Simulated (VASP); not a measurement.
# Li (P6_3/mmc) in VASP: further runs, part 2 of 2

VASP 6.6.1.

## Step 3: Relaxation of cell and atoms, LDA

This run uses another cell than the first one, of 20.19 Å³/atom, 1.065 times its volume.

The input, INCAR:

```
SYSTEM = Li
PREC = Accurate ; ENCUT = 600
EDIFF = 1E-6 ; ISMEAR = 1
SIGMA = 0.15 ; LREAL = .FALSE.
LASPH = .TRUE. ; NELM = 80
ALGO = Normal ; ISIF = 3
LWAVE = .FALSE. ; LCHARG = .FALSE.
IBRION = 2 ; NSW = 80
EDIFFG = -0.001
```

The input, KPOINTS:

```
regular mesh
0
G
  16 16 8
  0 0 0
```

The input, POSCAR:

```
Li
1.0
    3.0532012825      0.0000000000      0.0000000000
   -1.5266006413      2.6441498735      0.0000000000
    0.0000000000      0.0000000000      5.0029035933
Li
2
Direct
    0.3333333333      0.6666666667      0.2500000000
    0.6666666667      0.3333333333      0.7500000000
```

Potentials or basis: VASP PAW LDA potentials, release 64 (Li_sv).

Run with:

```
$ cat potpaw_LDA.64/Li_sv/POTCAR > POTCAR
$ mpirun -np 1 vasp_std > vasp.out
```

OUTCAR:

```text
SYSTEM = Li
   PREC = Accurate
   ENCUT = 600
   EDIFF = 1E-6
   ISMEAR = 1
   LREAL = .FALSE.
   LASPH = .TRUE.
   NELM = 80
   ISIF = 3
   IBRION = 2
   NSW = 80
   EDIFFG = -0.001

 ion  position               nearest neighbor table
   1  0.333  0.667  0.250-
   2  0.667  0.333  0.750-

  LATTYP: Found a hexagonal cell.
 ALAT       =     3.0532012825
 C/A-ratio  =     1.6385764090

  Lattice vectors:

 A1 = (   3.0532012825,   0.0000000000,   0.0000000000)
 A2 = (  -1.5266006413,   2.6441498735,   0.0000000000)
 A3 = (   0.0000000000,   0.0000000000,   5.0029035933)

Analysis of symmetry for initial positions (statically):
=====================================================================
 Subroutine PRICEL returns:
 Original cell was already a primitive cell.

 Routine SETGRP: Setting up the symmetry group for a
 hexagonal supercell.

 Subroutine GETGRP returns: Found 24 space group operations
 (whereof 12 operations were pure point group operations)
 out of a pool of 24 trial point group operations.

The static configuration has the point symmetry D_3d.
 The point group associated with its full space group is D_6h.

Analysis of symmetry for dynamics (positions and initial velocities):
=====================================================================
 Subroutine PRICEL returns:
 Original cell was already a primitive cell.

 Routine SETGRP: Setting up the symmetry group for a
 hexagonal supercell.

 Subroutine GETGRP returns: Found 24 space group operations
 (whereof 12 operations were pure point group operations)
 out of a pool of 24 trial point group operations.

The dynamic configuration has the point symmetry D_3d.
[... 141 lines left out ...]
 number of electron       6.0000001 magnetization

 Free energy of the ion-electron system (eV)
  ---------------------------------------------------
  ext. energy  EPLUGINS =         0.00000000
  ---------------------------------------------------
  free energy    TOTEN  =        -4.08676878 eV

  energy without entropy =       -4.08728720  energy(sigma->0) =       -4.08694159

------------------------ aborting loop because EDIFF is reached ----------------------------------------

  FORCE on cell =-STRESS in cart. coord.  units (eV):
  Direction    XX          YY          ZZ          XY          YZ          ZX
  --------------------------------------------------------------------------------------
  -------------------------------------------------------------------------------------
  Total       -0.2441609     -0.2441609     -0.2574100      0.0000000      0.0000000      0.0000000
  in kB       -9.6855232     -9.6855232    -10.2110941      0.0000000      0.0000000      0.0000000
  external PRESSURE =      -9.8607135 kB  Pullay stress =       0.0000000 kB
[... 89 lines left out ...]
  FREE ENERGIE OF THE ION-ELECTRON SYSTEM (eV)
  ---------------------------------------------------
  free  energy   TOTEN  =        -4.0960770452 eV

  energy  without entropy=       -4.0966179733  energy(sigma->0) =       -4.09625735

[... ionic steps 4 to 9 ...]

--------------------------------------- Ionic step       10  -------------------------------------------

 number of electron       6.0000001 magnetization

------------------------ aborting loop because EDIFF is reached ----------------------------------------
[... 67 lines left out ...]
--------------------------------------- Ionic step       12  -------------------------------------------

 number of electron       6.0000001 magnetization

 Free energy of the ion-electron system (eV)
  ---------------------------------------------------
  ext. energy  EPLUGINS =         0.00000000
  ---------------------------------------------------
  free energy    TOTEN  =        -4.09643475 eV

  energy without entropy =       -4.09697857  energy(sigma->0) =       -4.09661602

 E-fermi :   0.8298     XC(G=0):  -7.3465

 val. band max:        0.8024036001   @ k =   0.2500   0.0000   0.2500
 cond. band min:       0.8427602035   @ k =   0.0625   0.0000   0.0000
 fundamental gap:      0.0403566034
 Fermi energy:         0.8297577060

 k-point     1 :       0.0000    0.0000    0.0000
  band No.  band energies     occupation
      1     -44.6646      2.00000
      2     -44.6372      2.00000
      3      -2.7619      2.00000
      4       0.7563      1.72874
      5       4.0448      0.00000
      6      13.8083      0.00000
      7      13.8083      0.00000
[... 221 lines left out ...]
 k-point    24 :       0.2500    0.1875    0.0000
  band No.  band energies     occupation
      1     -44.6410      2.00000
      2     -44.6288      2.00000
      3      -0.4234      2.00000
      4       3.9244      0.00000
      5       4.1334      0.00000
      6       5.9688      0.00000
      7       8.1942      0.00000

 [... further k-points ...]

------------------------ aborting loop because EDIFF is reached ----------------------------------------

  FORCE on cell =-STRESS in cart. coord.  units (eV):
  Direction    XX          YY          ZZ          XY          YZ          ZX
  --------------------------------------------------------------------------------------
  -------------------------------------------------------------------------------------
  Total       -0.0018923     -0.0018923     -0.0018837      0.0000000      0.0000000      0.0000000
  in kB       -0.0809442     -0.0809442     -0.0805777      0.0000000      0.0000000      0.0000000
  external PRESSURE =      -0.0808220 kB  Pullay stress =       0.0000000 kB
[... 17 lines left out ...]
  FREE ENERGIE OF THE ION-ELECTRON SYSTEM (eV)
  ---------------------------------------------------
  free  energy   TOTEN  =        -4.0964347497 eV

  energy  without entropy=       -4.0969785726  energy(sigma->0) =       -4.09661602

 reached required accuracy - stopping structural energy minimisation
```

Run time: 39 s. Hardware: 1 thread of Intel Xeon 6975P-C (Granite Rapids), shared host; peak memory 0.15 GiB.

What came out:

* Free energy: -4.0964 eV
* Relaxed volume: 18.73 Å³/atom
* Relaxed cell: a = 2.979 Å, b = 2.979 Å, c = 4.874 Å, α = 90.00°, β = 90.00°, γ = 120.00°
* Space group after relaxing (to 0.05 Å): P6_3/mmc (No. 194)
* Energy gained by relaxing: 4.8 meV/atom
* Ionic steps: 12
* Pressure after relaxing: 0.0 GPa
* Band gap on the k mesh: zero (band 3 reaches 2.80 eV, above the bottom of band 4 at -1.64 eV)

The path:
| step | energy change (eV) | largest force (eV/Å) | pressure (GPa) | volume (Å³) |
| --- | --- | --- | --- | --- |
| 1 | 0.0000 | 0.0000 | -0.99 | 40.39 |
| 2 | -0.0040 | 0.0000 | -0.78 | 39.67 |
| 3 | -0.0093 | 0.0000 | -0.21 | 37.98 |
| 4 | -0.0097 | 0.0000 | 0.01 | 37.40 |
| 5 | -0.0097 | 0.0000 | -0.01 | 37.46 |
| 6 | -0.0097 | 0.0000 | -0.01 | 37.46 |
| 7 | -0.0097 | 0.0000 | -0.01 | 37.46 |
| 8 | -0.0097 | 0.0000 | -0.01 | 37.46 |
| 9 | -0.0097 | 0.0000 | -0.01 | 37.46 |
| 10 | -0.0097 | 0.0000 | -0.01 | 37.46 |
| 11 | -0.0097 | 0.0000 | -0.01 | 37.46 |
| 12 | -0.0097 | 0.0000 | -0.01 | 37.45 |

Final structure:
```cif
data_structure
_symmetry_space_group_name_H-M 'P 1'
_symmetry_Int_Tables_number 1
_cell_length_a 2.9787
_cell_length_b 2.9787
_cell_length_c 4.8744
_cell_angle_alpha 90.000
_cell_angle_beta 90.000
_cell_angle_gamma 120.000
_cell_volume 37.45
loop_
_atom_site_label
_atom_site_type_symbol
_atom_site_fract_x
_atom_site_fract_y
_atom_site_fract_z
_atom_site_occupancy
Li1 Li 0.33333 0.66667 0.25000 1
Li2 Li 0.66667 0.33333 0.75000 1
```

Levels at points of the mesh, in eV from the Fermi level:
```csv
k point,band 1,band 2,band 3,band 4,band 5,band 6,band 7
"(0.00, 0.00, 0.00)",-45.49,-45.47,-3.59,-0.07,3.22,12.98,12.98
"(0.50, 0.00, 0.00)",-45.47,-45.46,-0.11,1.14,4.86,6.12,6.62
"(0.00, 0.00, 0.50)",-45.48,-45.48,-2.47,-2.47,8.36,8.36,13.92
"(0.50, 0.00, 0.50)",-45.46,-45.46,0.67,0.67,3.80,3.80,10.23
```

Caveat: the cutoff is under 1.25 times the usual one of these potentials, so pressure, stress and relaxed cells hold a basis-set (Pulay) error.
